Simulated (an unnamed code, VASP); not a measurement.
# CaF2 (Fluorite) in two plane-wave programs, part 2 of 2

One calculation is typed for both programs; each brings its own data sets and cutoff. How far apart do they land?

VASP 6.6.1 and the unnamed code.

So far: Set-up; the unnamed code: G0W0 gap, PBE.

### Step 3. VASP: G0W0 gap, PBE

Level of this step: G0W0 on PBE; plane waves and PAW (Ca_sv_GW, F_GW) (VASP).

The same cell, functional and mesh now go to VASP, with its own data sets and cutoff.

Lines of VASP's logs that name or quote its potential files are left out.

The input, INCAR:

```
SYSTEM = CaF2
PREC = Accurate
ENCUT = 520
ISMEAR = 0
SIGMA = 0.01
LREAL = .FALSE.
GGA = PE
NBANDS = 176
ALGO = EVGW0
NELMGW = 1
ENCUTGW = 150
NOMEGA = 48
PRECFOCK = Fast
NBANDSGW = 24
LWAVE = .FALSE.
LCHARG = .FALSE.
```

The input, POSCAR:

```
CaF2
1.0
    0.0000000000      2.7845626180      2.7845626180
    2.7845626180      0.0000000000      2.7845626180
    2.7845626180      2.7845626180      0.0000000000
Ca F
1 2
Direct
    0.0000000000      0.0000000000      0.0000000000
    0.7500000000      0.7500000000      0.7500000000
    0.2500000000      0.2500000000      0.2500000000
```

The input, KPOINTS:

```
Automatic mesh
0
Gamma
6 6 6
0 0 0
```

PAW data sets: Ca_sv_GW and F_GW (PBE family, release 64).

The run is started by

```bash
> mpirun -np 8 vasp_std
```

Numbers of over 12 decimals in the logs are rounded to 6 here.

Log:

```text
[banner, memory and clock lines left out]
running    8 mpi-ranks, on    1 nodes
 distrk:  each k-point on    8 cores,    1 groups
 distr:  one band on    1 cores,    8 groups

 POSCAR found type information on POSCAR CaF
 POSCAR found :  2 types and       3 ions
|                                                                             |
|           W    W    AA    RRRRR   N    N  II  N    N   GGGG   !!!           |
|           W    W   A  A   R    R  NN   N  II  NN   N  G    G  !!!           |
|           W    W  A    A  R    R  N N  N  II  N N  N  G       !!!           |
|           W WW W  AAAAAA  RRRRR   N  N N  II  N  N N  G  GGG   !            |
|           WW  WW  A    A  R   R   N   NN  II  N   NN  G    G                |
|           W    W  A    A  R    R  N    N  II  N    N   GGGG   !!!           |
|                                                                             |
|     For optimal performance we recommend to set                             |
|       NCORE = 2 up to number-of-cores-per-socket                            |
|     NCORE specifies how many cores store one orbital (NPAR=cpu/NCORE).      |
|     This setting can greatly improve the performance of VASP for DFT.       |
|     The default, NCORE=1 might be grossly inefficient on modern             |
|     multi-core architectures or massively parallel machines. Do your        |
|     Unfortunately you need to use the default for GW and RPA                |
|     calculations (for HF NCORE is supported but not extensively tested      |
|     yet).                                                                   |
|                                                                             |

|                                                                             |
|           W    W    AA    RRRRR   N    N  II  N    N   GGGG   !!!           |
|           W    W   A  A   R    R  NN   N  II  NN   N  G    G  !!!           |
|           W    W  A    A  R    R  N N  N  II  N N  N  G       !!!           |
|           W WW W  AAAAAA  RRRRR   N  N N  II  N  N N  G  GGG   !            |
|           WW  WW  A    A  R   R   N   NN  II  N   NN  G    G                |
|           W    W  A    A  R    R  N    N  II  N    N   GGGG   !!!           |
|                                                                             |
|     The default for ENCUTGWSOFT is different in this version of VASP.       |
|     please manually set ENCUTGWSOFT =150 in the INCAR file.                 |
|                                                                             |

 LDA part: xc-table for (Slater+PW92), standard interpolation
 found WAVECAR, reading the header
 POSCAR, INCAR and KPOINTS ok, starting setup
 FFT: planning ... GRIDC
 FFT: planning ... GRID_SOFT
 FFT: planning ... GRID
 reading WAVECAR
 the WAVECAR file was read successfully
 initial charge from wavefunction

 The Fermi energy was updated, please check that it is located mid-gap
 values below the HOMO (VB) or above the LUMO (CB) will cause erroneous energies
 E-fermi :   4.0591

 calculate exact exchange contribution
 the WAVEDER file was read successfully
energies w=
    0.000    0.000    1.264    0.000    2.523    0.000    3.771    0.000
    5.006    0.000    6.224    0.000    7.422    0.000    8.598    0.000
    9.753    0.000   10.887    0.000   12.000    0.000   13.096    0.000
   14.175    0.000   15.242    0.000   16.298    0.000   17.349    0.000
   18.397    0.000   19.447    0.000   20.502    0.000   21.569    0.000
   22.652    0.000   23.757    0.000   24.890    0.000   26.058    0.000
   27.270    0.000   28.533    0.000   29.859    0.000   31.259    0.000
   32.748    0.000   34.343    0.000   36.063    0.000   37.935    0.000
   39.988    0.000   42.261    0.000   44.804    0.000   47.677    0.000
   50.965    0.000   54.777    0.000   59.263    0.000   64.633    0.000
   71.191    0.000   79.390    0.000   89.942    0.000  104.029    0.000
  123.765    0.000  153.339    0.000  202.403    0.000  299.271    0.000
 responsefunction array rank=     192
 LDA part: xc-table for (Slater+PW92), standard interpolation

 allocating   6 responsefunctions rank=   192
 shmem allocating  48 responsefunctions rank=   192
 response function shared by NCSHMEM nodes    1
 Doing            6  frequencies on each core in blocks of           48
NQ=   1    0.0000    0.0000    0.0000,
|.........|.........|.........|.........|.........|.........|.........|.........
 performed        985000 updates of chi_q(r,r)
 total number of BLAS operations        225.14 Gflops
NQ=   2    0.1667    0.0000    0.0000,
|.........|.........|.........|.........|.........|.........|.........|.........
 performed       2747000 updates of chi_q(r,r)
 total number of BLAS operations        642.29 Gflops
NQ=   3    0.3333    0.0000    0.0000,
|.........|.........|.........|.........|.........|.........|.........|.........
 performed       4509000 updates of chi_q(r,r)
 total number of BLAS operations       1114.50 Gflops
NQ=   4    0.5000    0.0000    0.0000,
|.........|.........|.........|.........|.........|.........|.........|.........
 performed       5849000 updates of chi_q(r,r)
 total number of BLAS operations       1461.87 Gflops
NQ=   5    0.1667    0.1667    0.0000,
|.........|.........|.........|.........|.........|.........|.........|.........
 performed       7417000 updates of chi_q(r,r)
 total number of BLAS operations       1837.36 Gflops
NQ=   6    0.3333    0.1667    0.0000,
|.........|.........|.........|.........|.........|.........|.........|.........
 performed       9889000 updates of chi_q(r,r)
 total number of BLAS operations       2463.99 Gflops
NQ=   7    0.5000    0.1667    0.0000,
|.........|.........|.........|.........|.........|.........|.........|.........
 performed      12361000 updates of chi_q(r,r)
 total number of BLAS operations       3090.62 Gflops
NQ=   8   -0.3333    0.1667    0.0000,
|.........|.........|.........|.........|.........|.........|.........|.........
 performed      14833000 updates of chi_q(r,r)
 total number of BLAS operations       3724.31 Gflops
NQ=   9   -0.1667    0.1667    0.0000,
|.........|.........|.........|.........|.........|.........|.........|.........
 performed      16865000 updates of chi_q(r,r)
 total number of BLAS operations       4216.70 Gflops
NQ=  10    0.3333    0.3333    0.0000,
|.........|.........|.........|.........|.........|.........|.........|.........
 performed      18433000 updates of chi_q(r,r)
 total number of BLAS operations       4596.54 Gflops
NQ=  11    0.5000    0.3333    0.0000,
|.........|.........|.........|.........|.........|.........|.........|.........
 performed      20905000 updates of chi_q(r,r)
 total number of BLAS operations       5266.13 Gflops
NQ=  12   -0.3333    0.3333    0.0000,
|.........|.........|.........|.........|.........|.........|.........|.........
 performed      22937000 updates of chi_q(r,r)
 total number of BLAS operations       5828.77 Gflops
NQ=  13    0.5000    0.5000    0.0000,
|.........|.........|.........|.........|.........|.........|.........|.........
 performed      24175000 updates of chi_q(r,r)
 total number of BLAS operations       6186.53 Gflops
NQ=  14    0.5000    0.3333    0.1667,
|.........|.........|.........|.........|.........|.........|.........|.........
 performed      26664000 updates of chi_q(r,r)
 total number of BLAS operations       6860.70 Gflops
NQ=  15   -0.3333    0.3333    0.1667,
|.........|.........|.........|.........|.........|.........|.........|.........
 performed      28933000 updates of chi_q(r,r)
 total number of BLAS operations       7448.93 Gflops
NQ=  16   -0.3333    0.5000    0.1667,
|.........|.........|.........|.........|.........|.........|.........|.........
 performed      30965000 updates of chi_q(r,r)
 total number of BLAS operations       8023.74 Gflops
 resolving degeneracies of screened two electron integrals

 calculate QP shifts <psi_nk| G(iteration)W_0 |psi_nk>: iteration 1
 entering main loop
```

Hardware: 8 MPI ranks of Intel Xeon 6975P-C (Granite Rapids), shared host.

Parts of OUTCAR (step 3):

```text
ion  position               nearest neighbor table
   1  0.000  0.000  0.000-   2 2.41   2 2.41   2 2.41   2 2.41   3 2.41   3 2.41   3 2.41   3 2.41

  LATTYP: Found a face centered cubic cell.
 ALAT       =     5.5691252360

 Subroutine GETGRP returns: Found 48 space group operations
 (whereof 48 operations were pure point group operations)

The static configuration has the point symmetry O_h .

 Found     16 irreducible k-points:

   k-points           NKPTS =     16   k-points in BZ     NKDIM =    216   number of bands    NBANDS=    176

   dimension x,y,z NGX =    30 NGY =   30 NGZ =   30
   dimension x,y,z NGXF=    60 NGYF=   60 NGZF=   60

   ENCUT  =  520.0 eV  38.22 Ry    6.18 a.u.   7.32  7.32  7.32*2*pi/ulx,y,z

   NELECT =      24.0000    total number of electrons

  energy-cutoff  :      520.00
  volume of cell :       43.18
      direct lattice vectors                 reciprocal lattice vectors
     0.000000000  2.784562618  2.784562618    -0.179561414  0.179561414  0.179561414
     2.784562618  0.000000000  2.784562618     0.179561414 -0.179561414  0.179561414
     2.784562618  2.784562618  0.000000000     0.179561414  0.179561414 -0.179561414

 k-points in reciprocal lattice and weights: Automatic mesh
   0.00000000  0.00000000  0.00000000       0.005
   0.16666667  0.00000000  0.00000000       0.037
   0.33333333  0.00000000  0.00000000       0.037
   0.50000000  0.00000000  0.00000000       0.019
   0.16666667  0.16666667  0.00000000       0.028
   0.33333333  0.16666667  0.00000000       0.111
   0.50000000  0.16666667  0.00000000       0.111
  -0.33333333  0.16666667  0.00000000       0.111
  -0.16666667  0.16666667  0.00000000       0.056
[...]
-0.33333333  0.33333333  0.16666667       0.111
  -0.33333333  0.50000000  0.16666667       0.056

 E-fermi :   4.0591

 QP shifts <psi_nk| G(iteration)W_0 |psi_nk>: iteration 1
 for sc-GW calculations column KS-energies equals QP-energies in previous step
 and V_xc(KS)=  KS-energies - (<T + V_ion + V_H > + <T+V_H+V_ion>^1  + <V_x>^1)
 k-point   1 :       0.0000    0.0000    0.0000
  band No.  KS-energies  QP-energies   sigma(KS)   V_xc(KS)     V^pw_x(r,r')   Z            occupation Imag(sigma)
    ...
      9      -1.3500      -3.7248     -23.1229     -20.0446     -27.9245       0.7714       2.0000       0.2113
     10       0.3351      -1.8474     -25.2606     -22.4734     -30.1823       0.7830       2.0000       0.1762
     11       0.3351      -1.8474     -25.2606     -22.4734     -30.1823       0.7830       2.0000       0.1762
     12       0.3351      -1.8474     -25.2606     -22.4734     -30.1823       0.7830       2.0000       0.1762
     13       7.5357       8.5151      -7.8792      -8.9946      -4.7955       0.8781       0.0000      -0.0900
     14       9.5183      12.6637     -10.6231     -14.3510      -6.6756       0.8437       0.0000      -0.1381
     15       9.5183      12.6637     -10.6231     -14.3510      -6.6756       0.8437       0.0000      -0.1381
     16      11.3526      15.0393     -13.7227     -18.2088      -9.8344       0.8218       0.0000      -0.1724
    ...

 k-point   2 :       0.1667    0.0000    0.0000
  band No.  KS-energies  QP-energies   sigma(KS)   V_xc(KS)     V^pw_x(r,r')   Z            occupation Imag(sigma)
    ...
      9      -1.1619      -3.5359     -23.3358     -20.2733     -28.1370       0.7752       2.0000       0.2055
     10       0.0574      -2.1660     -24.6474     -21.7990     -29.4796       0.7806       2.0000       0.1790
     11       0.2206      -1.9745     -25.0763     -22.2658     -29.9784       0.7810       2.0000       0.1777
     12       0.2206      -1.9745     -25.0763     -22.2658     -29.9784       0.7810       2.0000       0.1777
     13       8.1902       9.2580      -8.4564      -9.6804      -5.4392       0.8724       0.0000      -0.0914
     14       9.5649      12.7045     -10.7485     -14.4778      -6.8253       0.8419       0.0000      -0.1384
     15       9.5649      12.7045     -10.7485     -14.4778      -6.8253       0.8419       0.0000      -0.1384
     16      11.1355      14.7589     -13.3144     -17.6901      -9.4127       0.8281       0.0000      -0.1666
    ...

 k-point   3 :       0.3333    0.0000    0.0000
  band No.  KS-energies  QP-energies   sigma(KS)   V_xc(KS)     V^pw_x(r,r')   Z            occupation Imag(sigma)
    ...
      9      -0.8003      -3.1648     -23.7031     -20.6703     -28.5056       0.7796       2.0000       0.1959
     10      -0.4014      -2.7048     -23.9346     -20.9813     -28.7121       0.7800       2.0000       0.1876
     11      -0.0387      -2.2741     -24.7569     -21.8855     -29.6420       0.7785       2.0000       0.1825
     12      -0.0387      -2.2741     -24.7569     -21.8855     -29.6420       0.7785       2.0000       0.1825
     13       9.4012      11.0806      -9.4156     -11.3616      -6.1899       0.8630       0.0000      -0.1066
     14       9.6584      12.8077     -10.9224     -14.6700      -7.0191       0.8403       0.0000      -0.1395
     15       9.6584      12.8077     -10.9224     -14.6700      -7.0191       0.8403       0.0000      -0.1395
     16      10.9670      13.9471     -11.9825     -15.5372      -8.2917       0.8384       0.0000      -0.1509
    ...

 k-point   4 :       0.5000    0.0000    0.0000
  band No.  KS-energies  QP-energies   sigma(KS)   V_xc(KS)     V^pw_x(r,r')   Z            occupation Imag(sigma)
    ...
      9      -0.6369      -2.9837     -23.8438     -20.8330     -28.6641       0.7795       2.0000       0.1944
     10      -0.5872      -2.9379     -23.7273     -20.7163     -28.4896       0.7807       2.0000       0.1896
     11      -0.2168      -2.4861     -24.6557     -21.7350     -29.5610       0.7770       2.0000       0.1868
     12      -0.2168      -2.4861     -24.6557     -21.7350     -29.5610       0.7770       2.0000       0.1868
     13       9.7050      12.8668     -10.9666     -14.7312      -7.0581       0.8399       0.0000      -0.1405
     14       9.7050      12.8668     -10.9666     -14.7312      -7.0581       0.8399       0.0000      -0.1405
     15       9.9570      13.0934     -11.6667     -15.3768      -7.8229       0.8454       0.0000      -0.1368
     16      11.0164      12.0845      -8.1866      -9.4239      -5.2100       0.8632       0.0000      -0.1128
    ...

[... 4 further parts left out ...]
```

### Step 4. Differences

Known differences besides the PAW data sets themselves: the two programs' PAW sets differ in cores and partial waves, which matters most in GW; the cutoff is 420 eV in the unnamed code and 520 eV in VASP; VASP leaves aspherical gradient terms in its spheres out (LASPH is not set), the unnamed code keeps them; the unnamed code integrates over frequency by contour deformation, VASP on a grid of NOMEGA points. Total energies have different zeros and are not compared.

The two programs side by side:

```tsv
quantity	unnamed code	VASP	difference
G0W0 gap on the mesh (eV)	10.12	10.07	+0.05
PBE gap under it (eV)	6.96	6.95	+0.01
```

### Step 5. What came out

| Property | Result |
| --- | --- |
| difference in G0W0 gap on the mesh (G0W0 gap, PBE) | 0.053 eV |

The difference in G0W0 gap on the mesh is 0.053 eV (G0W0 gap, PBE), within the 0.15 eV picked in this series as the mark of a large difference. How closely two codes agree says nothing of how well the functional describes the real material.

[Lines on the potential files, build, host, timing and source positions are cut from VASP's logs without a mark.]

[Logs are printed without paths, hosts, clocks, repeated set-up lines and the standing remarks that a program may print on its own settings, such as how far it seeks lower states.]

[Hosts, paths, dates, database ids (printed as entryN), source tags and the programs' standing remarks are cut or masked in the printed files.]
